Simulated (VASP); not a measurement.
# BaNiF4 in VASP: single point with PBEsol+U

Aim: the single point of BaNiF4 with PBEsol+U.

Program: VASP 6.6.1. These are calculated values, not measurements. Logs are shortened: lines on timing, memory, paths and dates and some standing lists are left out, and cuts for length are marked.

## Step 1: The cell of the first run

The cell holds a repeated cell, 48 atoms: a = 8.290 Å, b = 11.557 Å, c = 7.525 Å, α = 90.00°, β = 105.99°, γ = 90.00°.

## Step 2: Single point, PBEsol+U, collinear spin, antiferromagnetic start

INCAR reads:

```
SYSTEM = BaNiF4
  PREC = Accurate
  ENCUT = 520
  EDIFF = 1E-6
  ISMEAR = -1
  SIGMA = 0.01
  LREAL = Auto
  LASPH = .True.
  NELM = 150
  ALGO = Normal
  ISIF = 2
  LWAVE = .False.
  LCHARG = .True.
  ISPIN = 2
  MAGMOM = 0 0 0 0 0 0 0 0 2 -2 2 -2 2 -2 2 -2 0 0 0 0 0 0 0 0 0 0 0 0 0 0 0 0 0 0 0 0 0 0 0 0 0 0 0 0 0 0 0 0
  LORBIT = 11
  NUPDOWN = 0.0
  LMAXMIX = 4
  LDAU = .True.
  LDAUTYPE = 2
  LDAUL = -1 2 -1
  LDAUU = 0 4 0
  LDAUJ = 0 0 0
  LDAUPRINT = 1
  GGA = PS
  LELF = .True.
  LVHAR = .True.
  NBANDS = 226
```

KPOINTS reads:

```
regular mesh
0
Gamma
  1 1 1
  0 0 0
```

POSCAR reads:

```
BaNiF4
1.0
    8.2903667600      0.0000000000      0.0000000000
    0.0000000000     -0.0000001300    -11.5571936400
   -2.0725916900      7.2338096500      0.0000000800
Ba Ni F
8 8 32
Direct
    0.1734620914      0.4730413276      0.6953338882
    0.3189288221      0.2382162677      0.2759453107
    0.1799559425      0.9842420063      0.7187475295
    0.3256717542      0.7221114005      0.3048577361
    0.6799935962      0.4842825139      0.7187743516
    0.8256703481      0.2221083560      0.3048516352
    0.6734273128      0.9730552384      0.6952907302
    0.8189763598      0.7382047047      0.2761084951
    0.0413650932      0.5013406551      0.1757776568
    0.4592532606      0.2507038255      0.8249925116
    0.0464326838      1.0007235950      0.1761671338
    0.4532409089      0.7500302412      0.8258309321
    0.5464650946      0.5007368148      0.1761535788
    0.9531875417      0.2500258170      0.8257533479
    0.5413685670      1.0013463914      0.1758212637
    0.9592447007      0.7506868696      0.8250236548
    0.0760516442      0.3645396772      0.3370127474
    0.2088913174      0.2468872257      0.8399963836
    0.0051491307      0.1583598788      0.0557145812
    0.4754078132      0.4103458216      0.9431666706
    0.1125808309      0.0986236146      0.4005909170
    0.4027407105      0.3462379881      0.5978801037
    0.4246841441      0.1095492877      0.6797512519
    0.2842030367      0.0117183527      0.1348378388
    0.0897345336      0.8617156265      0.3271160244
    0.2114733038      0.7629935827      0.8448694093
    0.0225115339      0.6600752276      0.0568876954
    0.4984127381      0.9069607568      0.9494083101
    0.0876359554      0.6004093149      0.3976788621
    0.3956897305      0.8491276438      0.6042240527
    0.4110160344      0.6138603190      0.6623062865
    0.2962109527      0.4974376968      0.1865835388
    0.5896688873      0.3617005512      0.3270150339
    0.7114064906      0.2629720105      0.8446556119
    0.5225769938      0.1600690245      0.0568542618
    0.9982457640      0.4069636469      0.9493276258
    0.5875300783      0.1004405297      0.3976873163
    0.8957169516      0.3491378091      0.6041553361
    0.9109852042      0.1138610600      0.6622128008
    0.7962680528     -0.0025743755      0.1869126879
    0.5760160948      0.8645603392      0.3371167245
    0.7088797179      0.7468441353      0.8398160280
    0.5053379131      0.6584286353      0.0558403792
    0.9752770485      0.9102997539      0.9432270486
    0.6125635858      0.5986094483      0.4006395720
    0.9027508333      0.8462137431      0.5979062174
    0.9247494805      0.6095660438      0.6796757693
    0.7842555698      0.5117256317      0.1349747654
```

Potentials or basis: VASP PAW PBE potentials, release 64 (Ba_sv, Ni, F).

Started as:

```console
$ cat potpaw_PBE.64/Ba_sv/POTCAR potpaw_PBE.64/Ni/POTCAR potpaw_PBE.64/F/POTCAR > POTCAR
$ mpirun -np 1 vasp_gam > vasp.out
```

OUTCAR:

```text
SYSTEM = BaNiF4
   PREC = Accurate
   ENCUT = 520
   EDIFF = 1E-6
   ISMEAR = -1
   LREAL = Auto
   LASPH = .True.
   NELM = 150
   ISIF = 2
   ISPIN = 2
   LORBIT = 11
   NUPDOWN = 0.0
   GGA = PS

 ion  position               nearest neighbor table
   1  0.173  0.473  0.695-  47 2.57  29 2.61  31 2.62  38 2.64  22 2.66  20 2.77  36 2.81  18 2.82
                            17 2.88  10 3.45  14 3.45   9 3.77  12 3.92   5 4.15   5 4.16   4 4.53
   2  0.319  0.238  0.276-  33 2.60  17 2.63  22 2.64  37 2.69  21 2.70  24 2.81  35 2.81  19 2.83
                            32 3.06  18 3.16  23 3.28  15 3.50  11 3.50  13 3.76   9 3.76  14 3.88
   3  0.180  0.984  0.719-  23 2.57  39 2.62  21 2.66  30 2.69  26 2.71  46 2.74  44 2.84  28 2.87
                            24 3.03  18 3.16  25 3.17  16 3.48  12 3.48  14 3.80  10 3.80  15 3.89
   4  0.326  0.722  0.305-  25 2.58  41 2.61  30 2.62  29 2.67  45 2.70  32 2.73  27 2.78  43 2.79
                            31 2.87   9 3.43  13 3.44  12 3.78   8 4.15   8 4.16   1 4.53   7 4.55
   5  0.680  0.484  0.719-  47 2.57  31 2.62  45 2.66  38 2.69  34 2.71  22 2.74  20 2.83  36 2.87
                            48 3.03  42 3.16  33 3.17  10 3.48  14 3.48  12 3.80  16 3.80   9 3.89
   6  0.826  0.222  0.305-  33 2.58  17 2.61  38 2.62  37 2.67  21 2.70  40 2.73  35 2.78  19 2.79
                            39 2.87  15 3.43  11 3.44  14 3.78   2 4.15   2 4.16   7 4.53   1 4.55
   7  0.673  0.973  0.695-  23 2.57  37 2.61  39 2.62  30 2.64  46 2.66  44 2.77  28 2.81  42 2.82
                            41 2.88  16 3.45  12 3.45  15 3.77  14 3.92   3 4.15   3 4.16   6 4.53
   8  0.819  0.738  0.276-  25 2.60  41 2.63  46 2.64  29 2.69  45 2.70  48 2.81  27 2.81  43 2.83
                            40 3.06  42 3.16  47 3.28   9 3.50  13 3.50  11 3.76  15 3.76  12 3.88
   9  0.041  0.501  0.176-  17 1.97  36 1.97  29 1.97  27 2.03  48 2.07  32 2.09   4 3.43   8 3.50
                             2 3.76   1 3.77   5 3.89
  10  0.459  0.251  0.825-  23 1.94  35 1.98  22 1.98  20 2.04  34 2.06  18 2.11   1 3.45   5 3.48
                             3 3.80   2 3.88
  11  0.046  0.001  0.176-  25 1.94  21 1.98  44 1.99  19 2.02  24 2.08  40 2.10   6 3.44   2 3.50
                             8 3.76   3 3.90
  12  0.453  0.750  0.826-  31 1.97  30 1.97  43 1.97  28 2.03  26 2.05  42 2.09   7 3.45   3 3.48
                             4 3.78   5 3.80   8 3.88   1 3.92
  13  0.546  0.501  0.176-  33 1.94  45 1.98  20 1.99  43 2.02  48 2.08  32 2.10   4 3.44   8 3.50
                             2 3.76   5 3.90
  14  0.953  0.250  0.826-  39 1.97  38 1.97  19 1.97  36 2.03  34 2.05  18 2.09   1 3.45   5 3.48
                             6 3.78   3 3.80   2 3.88   7 3.92
  15  0.541  0.001  0.176-  41 1.97  28 1.97  37 1.97  35 2.03  24 2.07  40 2.09   6 3.43   2 3.50
                             8 3.76   7 3.77   3 3.89
  16  0.959  0.751  0.825-  47 1.94  27 1.98  46 1.98  44 2.04  26 2.06  42 2.11   7 3.45   3 3.48
                             5 3.80   8 3.88
  17  0.076  0.365  0.337-   9 1.97   6 2.61   2 2.63   1 2.88
  18  0.209  0.247  0.840-  14 2.09  10 2.11   1 2.82   2 3.16   3 3.16
  19  0.005  0.158  0.056-  14 1.97  11 2.02   6 2.79   2 2.83
  20  0.475  0.410  0.943-  13 1.99  10 2.04   1 2.77   5 2.83
  21  0.113  0.099  0.401-  11 1.98   3 2.66   6 2.70   2 2.70
  22  0.403  0.346  0.598-  10 1.98   2 2.64   1 2.66   5 2.74
[... 577 lines left out ...]
      4     -23.9325      1.00000
      5     -23.8402      1.00000
      6     -23.8328      1.00000
[... 196 lines left out ...]
    203       7.2060      0.00000
    204       7.4157      0.00000
 Fermi energy:         0.2733831600

 spin component 2

 k-point     1 :       0.0000    0.0000    0.0000
  band No.  band energies     occupation
      1     -24.0672      1.00000
      2     -24.0010      1.00000
      3     -23.9770      1.00000
      4     -23.9332      1.00000
      5     -23.8401      1.00000
      6     -23.8328      1.00000
[... 196 lines left out ...]
    203       7.1833      0.00000
    204       7.4149      0.00000
 [bands above 204 left out]

------------------------ aborting loop because EDIFF is reached ----------------------------------------

  FORCE on cell =-STRESS in cart. coord.  units (eV):
  Direction    XX          YY          ZZ          XY          YZ          ZX
  --------------------------------------------------------------------------------------
  -------------------------------------------------------------------------------------
  Total       -1.5866150     -3.7147430     -3.0283974     -0.0494258      0.3515734     -0.0379602
  in kB       -3.6676589     -8.5870926     -7.0005191     -0.1142539      0.8127059     -0.0877497
  external PRESSURE =      -6.4184235 kB  Pullay stress =       0.0000000 kB

 VOLUME and BASIS-vectors are now :
 -----------------------------------------------------------------------------
  energy-cutoff  :      520.00
  volume of cell :      693.10
      direct lattice vectors                 reciprocal lattice vectors
     8.290366760  0.000000000  0.000000000     0.120621925  0.034559936 -0.000000000
     0.000000000 -0.000000130-11.557193640     0.000000000  0.000000001 -0.086526196
    -2.072591690  7.233809650  0.000000080     0.000000000  0.138239745 -0.000000002

 POSITION                                       TOTAL-FORCE (eV/Angst)
 -----------------------------------------------------------------------------------
     -0.00308      5.02991     -5.46703         0.018041      0.071959      0.012475
      2.07211      1.99614     -2.75311        -0.014584     -0.059027      0.015575
      0.00223      5.19928    -11.37508        -0.019794      0.047575      0.009620
      2.06809      2.20528     -8.34558         0.019389     -0.062657      0.014052
      4.14767      5.19948     -5.59695        -0.019857      0.046978      0.010648
      6.21328      2.20524     -2.56695         0.018764     -0.062233      0.013599
[... 40 lines left out ...]
      6.25782      4.91665     -7.04487         0.001141      0.105475     -0.315425
      6.22202      0.97638     -5.91411         0.003943      0.040371      0.044188
 -----------------------------------------------------------------------------------
    total drift:                               -0.003992      0.014596      0.003748

  FREE ENERGIE OF THE ION-ELECTRON SYSTEM (eV)
  ---------------------------------------------------
  free  energy   TOTEN  =      -254.7338347535 eV

  energy  without entropy=     -254.7338347535  energy(sigma->0) =     -254.73383475

 total charge

# of ion       s       p       d       tot
------------------------------------------
    1        1.992   5.640   0.238   7.870
    2        1.990   5.636   0.220   7.846
    3        1.990   5.637   0.223   7.851
    4        1.992   5.641   0.238   7.870
    5        1.990   5.638   0.223   7.851
    6        1.992   5.641   0.238   7.870
[... 40 lines left out ...]
   47        1.733   4.360   0.000   6.093
   48        1.729   4.339   0.000   6.068
--------------------------------------------------
tot         73.761 187.560  67.265 328.586

 magnetization (x)

# of ion       s       p       d       tot
------------------------------------------
    1        0.000  -0.000   0.000  -0.000
    2       -0.000   0.000  -0.000  -0.000
    3        0.000  -0.000   0.000  -0.000
    4       -0.000   0.000  -0.000   0.000
    5        0.000  -0.000   0.000  -0.000
    6       -0.000   0.000  -0.000   0.000
[... 40 lines left out ...]
   47       -0.002  -0.036   0.000  -0.038
   48        0.004   0.046   0.000   0.050
--------------------------------------------------
tot         -0.001   0.004  -0.004  -0.001
```

Wall time 18 min (1 thread of Intel Xeon Platinum 8259CL at 2.50GHz (Skylake/Cascade Lake), shared host); peak memory 0.95 GiB.

Results:

| Quantity | Value |
| --- | --- |
| Free energy | -254.7338 eV |
| Pressure | -0.6 GPa |
| Largest force | 0.333 eV/Å |
| Net moment | 0.00 μB per cell |
| Site moments | Ba -0.00, +0.00 (each value once); Ni +1.79, -1.79 (each value once); F +0.04, -0.04, -0.00, +0.00, +0.05, -0.05 (each value once) μB |
| Valence electrons inside the program's atomic spheres | Ba 7.87, 7.85 (each value once); Ni 8.88, 8.87 (each value once); F 6.09, 6.07, 6.08, 6.10 (each value once) |

Forces on the atoms (eV/Å):
```
Ba   0.018  0.072  0.012
Ba  -0.015 -0.059  0.016
Ba  -0.020  0.048  0.010
Ba   0.019 -0.063  0.014
Ba  -0.020  0.047  0.011
Ba   0.019 -0.062  0.014
Ba   0.018  0.072  0.013
Ba  -0.014 -0.060  0.015
Ni  -0.003  0.032  0.020
Ni   0.025 -0.039  0.049
Ni   0.007  0.039  0.032
Ni  -0.024 -0.029  0.010
Ni   0.007  0.039  0.032
Ni  -0.024 -0.028  0.011
Ni  -0.003  0.032  0.020
Ni   0.025 -0.039  0.049
F    0.005 -0.112 -0.262
F   -0.006 -0.004  0.015
F    0.013 -0.131  0.061
F    0.014  0.130  0.060
F   -0.003 -0.178  0.139
F    0.021  0.187  0.143
F    0.002  0.105 -0.315
F    0.004  0.041  0.045
F   -0.006 -0.109 -0.301
F    0.005 -0.001  0.070
F   -0.012 -0.132  0.060
F   -0.020  0.122  0.054
F   -0.005 -0.192  0.145
F   -0.016  0.192  0.154
F   -0.001  0.115 -0.261
F   -0.005 -0.033  0.028
F   -0.006 -0.108 -0.301
F    0.005  0.000  0.070
F   -0.012 -0.131  0.060
F   -0.019  0.122  0.054
F   -0.004 -0.192  0.145
F   -0.016  0.192  0.154
F    0.000  0.115 -0.260
F   -0.006 -0.033  0.029
F    0.006 -0.112 -0.262
F   -0.006 -0.003  0.016
F    0.012 -0.133  0.063
F    0.015  0.130  0.059
F   -0.004 -0.180  0.140
F    0.022  0.188  0.141
F    0.001  0.105 -0.315
F    0.004  0.040  0.044
```

Stress tensor (GPa, compression positive):
```
-0.37 -0.01 -0.01
-0.01 -0.86  0.08
-0.01  0.08 -0.70
```

Eigenvalues of the final occupation matrices:
| site | spin | trace | eigenvalues |
| --- | --- | --- | --- |
| site 9 d | 1 | 4.99 | 0.98 0.98 0.98 1.02 1.03 |
| site 9 d | 2 | 3.21 | 0.12 0.16 0.98 0.98 0.98 |
| site 10 d | 1 | 3.21 | 0.11 0.16 0.98 0.98 0.98 |
| site 10 d | 2 | 4.99 | 0.98 0.98 0.98 1.02 1.03 |
| site 11 d | 1 | 4.99 | 0.98 0.98 0.98 1.02 1.03 |
| site 11 d | 2 | 3.21 | 0.11 0.16 0.98 0.98 0.98 |
| site 12 d | 1 | 3.21 | 0.12 0.16 0.98 0.98 0.98 |
| site 12 d | 2 | 4.99 | 0.98 0.98 0.98 1.02 1.03 |
| site 13 d | 1 | 4.99 | 0.98 0.98 0.98 1.02 1.04 |
| site 13 d | 2 | 3.21 | 0.11 0.16 0.98 0.98 0.98 |
| site 14 d | 1 | 3.21 | 0.12 0.16 0.98 0.98 0.98 |
| site 14 d | 2 | 4.99 | 0.98 0.98 0.98 1.02 1.03 |

Caveat: the k points lie up to 0.87 Å⁻¹ apart, too coarse for converged energies, forces and pressures; the PAW data sets were made with another functional, which shifts forces and pressure a little; spin-orbit coupling is left out, which moves the levels of the heavy elements; the total moment is fixed, so each spin has its own Fermi level. The state reached can hang on the start; a lower one may exist.
